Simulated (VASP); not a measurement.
# InPt3 (Pm-3m) in VASP: notebook, part 2 of 2

VASP 6.6.1. The steps go on from the part before.

## (3) Electric field gradients, PBEsol (14.91 Å³/atom)

Input file INCAR:

```
PREC     = Accurate       # precision mode
ENCUT    = 520            # plane-wave cutoff, eV
EDIFF    = 1E-8           # SCF threshold, eV
ISMEAR   = -1             # smearing method
SIGMA    = 0.05           # smearing width, eV
LREAL    = False          # projectors in reciprocal space
LASPH    = True           # aspherical terms in the spheres
NELM     = 60             # most SCF steps
ALGO     = Normal         # electronic algorithm
ISIF     = 2              # what is computed and relaxed
LWAVE    = False          # write WAVECAR
LCHARG   = False          # write CHGCAR
GGA      = PS             # functional
LEFG     = True         
NBANDS   = 30             # bands
```

Input file KPOINTS:

```
regular mesh
0
Gamma
  10 10 10
```

Input file POSCAR:

```
InPt3
1.0
    3.9065894016      0.0000000000      0.0000000000
    0.0000000000      3.9065894016      0.0000000000
    0.0000000000      0.0000000000      3.9065894016
In Pt
1 3
Direct
    0.0000000000      0.0000000000      0.0000000000
    0.5000000000      0.5000000000      0.0000000000
    0.0000000000      0.5000000000      0.5000000000
    0.5000000000      0.0000000000      0.5000000000
```

Potentials or basis: VASP PAW PBE potentials, release 64 (In_d, Pt).

Launch:

```console
$ cat potpaw_PBE.64/In_d/POTCAR potpaw_PBE.64/Pt/POTCAR > POTCAR
$ mpirun -np 1 vasp_std > vasp.out
```

OUTCAR:

```text
PREC = Accurate
   ENCUT = 520
   EDIFF = 1E-8
   ISMEAR = -1
   LREAL = False
   LASPH = True
   NELM = 60
   ISIF = 2
   GGA = PS

 ion  position               nearest neighbor table
   1  0.000  0.000  0.000-   2 2.76   3 2.76   4 2.76   3 2.76   4 2.76   2 2.76   3 2.76   3 2.76
                             2 2.76   4 2.76   4 2.76   2 2.76
   2  0.500  0.500  0.000-   1 2.76   3 2.76   4 2.76   3 2.76   4 2.76   1 2.76   4 2.76   4 2.76
                             1 2.76   3 2.76   3 2.76   1 2.76
   3  0.000  0.500  0.500-   1 2.76   2 2.76   4 2.76   1 2.76   2 2.76   1 2.76   4 2.76   1 2.76
                             2 2.76   4 2.76   2 2.76   4 2.76
   4  0.500  0.000  0.500-   1 2.76   2 2.76   3 2.76   1 2.76   2 2.76   2 2.76   3 2.76   2 2.76
                             1 2.76   3 2.76   1 2.76   3 2.76

  LATTYP: Found a simple cubic cell.
 ALAT       =     3.9065894016

  Lattice vectors:

 A1 = (   3.9065894016,   0.0000000000,   0.0000000000)
 A2 = (   0.0000000000,   3.9065894016,   0.0000000000)
 A3 = (   0.0000000000,   0.0000000000,   3.9065894016)

Analysis of symmetry for initial positions (statically):
=====================================================================
 Subroutine PRICEL returns:
 Original cell was already a primitive cell.

 Routine SETGRP: Setting up the symmetry group for a
 simple cubic supercell.

 Subroutine GETGRP returns: Found 48 space group operations
 (whereof 48 operations were pure point group operations)
 out of a pool of 48 trial point group operations.

The static configuration has the point symmetry O_h .

Analysis of symmetry for dynamics (positions and initial velocities):
=====================================================================
 Subroutine PRICEL returns:
 Original cell was already a primitive cell.

 Routine SETGRP: Setting up the symmetry group for a
 simple cubic supercell.

 Subroutine GETGRP returns: Found 48 space group operations
 (whereof 48 operations were pure point group operations)
 out of a pool of 48 trial point group operations.

The dynamic configuration has the point symmetry O_h .

 Subroutine INISYM returns: Found 48 space group operations
 (whereof 48 operations are pure point group operations),
 and found     1 'primitive' translations

----------------------------------------------------------------------------------------

                                     Primitive cell

  volume of cell :      59.6202

  direct lattice vectors                    reciprocal lattice vectors
     3.906589402  0.000000000  0.000000000     0.255977759  0.000000000  0.000000000
     0.000000000  3.906589402  0.000000000     0.000000000  0.255977759  0.000000000
     0.000000000  0.000000000  3.906589402     0.000000000  0.000000000  0.255977759

  length of vectors
     3.906589402  3.906589402  3.906589402     0.255977759  0.255977759  0.255977759

  position of ions in fractional coordinates (direct lattice)
     0.000000000  0.000000000  0.000000000
     0.500000000  0.500000000  0.000000000
     0.000000000  0.500000000  0.500000000
[... 95 lines left out ...]
   ISMEAR =    -1;   SIGMA  =   0.05  broadening in eV -4-tet -1-fermi 0-gaus
   EFERMI_NEDOS =   21; number of points for ismear=-14 and -15
   IALGO  =     38    algorithm
   IMIX   =      4    mixing-type and parameters
     AMIX     =   0.40;   BMIX     =  1.00
     AMIX_MAG =   1.60;   BMIX_MAG =  1.00
  volume/ion in A,a.u.               =      14.91       100.58
  Fermi-wavevector in a.u.,A,eV,Ry     =   1.468137  2.774376 29.326350  2.155426
  Thomas-Fermi vector in A             =   2.583671
   LORBIT       =      0    0 simple, 1 ext, 2 COOP (PROOUT), +10 PAW based schemes
   GGA     = PS    functional components
   LHFCALC =     F    Hartree Fock is set to
   AEXX    =    0.0000 exact exchange contribution
   IVDW    =     0    specifies the selected vdW correction
   LEPSILON=     F    determine dielectric tensor
   LRPA    =     F    only Hartree local field effects (RPA)
 non-spin polarized calculation
  energy-cutoff  :      520.00
  volume of cell :       59.62
 maximum number of plane-waves:      1640
 NGX is ok and might be reduce to    30
   NGX = 15   NGY = 15   NGZ = 15

 number of electron      43.0000001 magnetization

 Free energy of the ion-electron system (eV)
  ---------------------------------------------------
  ext. energy  EPLUGINS =         0.00000000
  ---------------------------------------------------
  free energy    TOTEN  =       -25.16719452 eV

  energy without entropy =      -25.14619011  energy(sigma->0) =      -25.15669232

 E-fermi :  12.1611     XC(G=0): -13.6019

 val. band max:       12.1554943813   @ k =   0.2000   0.1000   0.1000
 cond. band min:      12.1634219066   @ k =   0.2000   0.2000   0.0000
 fundamental gap:      0.0079275253
 Fermi energy:        12.1610606123

 k-point     1 :       0.0000    0.0000    0.0000
  band No.  band energies     occupation
      1      -2.3344      2.00000
      2      -2.3344      2.00000
      3      -2.2496      2.00000
      4      -2.2496      2.00000
      5      -2.2496      2.00000
      6       0.8575      2.00000
[... 781 lines left out ...]
     29      22.5380      0.00000
     30      23.1203      0.00000

 [... further k-points ...]

------------------------ aborting loop because EDIFF is reached ----------------------------------------

  FORCE on cell =-STRESS in cart. coord.  units (eV):
  Direction    XX          YY          ZZ          XY          YZ          ZX
  --------------------------------------------------------------------------------------
  -------------------------------------------------------------------------------------
  Total        6.6164022      6.6164022      6.6164022     -0.0000000      0.0000000      0.0000000
  in kB      177.8030376    177.8030376    177.8030376     -0.0000000      0.0000000      0.0000000
  external PRESSURE =     177.8030376 kB  Pullay stress =       0.0000000 kB

 VOLUME and BASIS-vectors are now :
 -----------------------------------------------------------------------------
  energy-cutoff  :      520.00
  volume of cell :       59.62
      direct lattice vectors                 reciprocal lattice vectors
     3.906589402  0.000000000  0.000000000     0.255977759  0.000000000  0.000000000
     0.000000000  3.906589402  0.000000000     0.000000000  0.255977759  0.000000000
     0.000000000  0.000000000  3.906589402     0.000000000  0.000000000  0.255977759

 POSITION                                       TOTAL-FORCE (eV/Angst)
 -----------------------------------------------------------------------------------
      0.00000      0.00000      0.00000         0.000000      0.000000      0.000000
      1.95329      1.95329      0.00000         0.000000      0.000000      0.000000
      0.00000      1.95329      1.95329         0.000000      0.000000      0.000000
      1.95329      0.00000      1.95329         0.000000      0.000000      0.000000
 -----------------------------------------------------------------------------------
    total drift:                                0.000000      0.000000     -0.000000

  FREE ENERGIE OF THE ION-ELECTRON SYSTEM (eV)
  ---------------------------------------------------
  free  energy   TOTEN  =       -25.1671945249 eV

  energy  without entropy=      -25.1461901128  energy(sigma->0) =      -25.15669232

 Electric field gradients (V/A^2)
---------------------------------------------------------------------
 ion       V_xx      V_yy      V_zz      V_xy      V_xz      V_yz
---------------------------------------------------------------------
   1      -0.000     0.000     0.000    -0.000    -0.000    -0.000
   2      53.301    53.301  -106.602     0.000     0.000     0.000
   3    -106.602    53.301    53.301    -0.000     0.000    -0.000
   4      53.301  -106.602    53.301    -0.000     0.000    -0.000
---------------------------------------------------------------------

 Electric field gradients after diagonalization (V/A^2)
 (convention: |V_zz| > |V_xx| > |V_yy|)
----------------------------------------------------------------------
 ion       V_xx      V_yy      V_zz     asymmetry (V_yy - V_xx)/ V_zz
----------------------------------------------------------------------
   1      -0.000     0.000     0.000       0.136
   2      53.301    53.301  -106.602       0.000
   3      53.301    53.301  -106.602       0.000
   4      53.301    53.301  -106.602       0.000
----------------------------------------------------------------------

           NMR quadrupolar parameters

 Cq : quadrupolar parameter    Cq=e*Q*V_zz/h
 eta: asymmetry parameters     (V_yy - V_xx)/ V_zz
 Q  : nuclear electric quadrupole moment in mb (millibarn)
----------------------------------------------------------------------
 ion       Cq(MHz)       eta       Q (mb)
----------------------------------------------------------------------
   1       0.000       0.136       1.000
   2      -0.258       0.000       1.000
   3      -0.258       0.000       1.000
   4      -0.258       0.000       1.000
----------------------------------------------------------------------
```

It took 2.8 min on 1 thread of Intel Xeon 8259CL, shared host; peak memory 0.23 GiB.

Results:

```
Free energy                             : -25.1672 eV
Pressure                                : 17.8 GPa
Band gap on the k mesh                  : zero (an odd number of electrons rules out a gap without spin polarisation)
Largest electric field gradient by atom : In -0.0; Pt -106.6 V/Å²
```

Electric field gradients, principal values (V/Å²):
| atom | least | middle | greatest (by size) |
| --- | --- | --- | --- |
| 1 In | 0.000 | 0.000 | 0.000 |
| 2 Pt | 53.301 | 53.301 | -106.602 |
| 3 Pt | 53.301 | 53.301 | -106.602 |
| 4 Pt | 53.301 | 53.301 | -106.602 |

Caveat: the cell stands under pressure; without QUAD_EFG the Cq values of the log hold for a quadrupole moment of 1 mb, not for the nuclei; the PAW data sets were made with another functional, which shifts forces and pressure a little; spin-orbit coupling is left out, which moves the levels of the heavy elements.
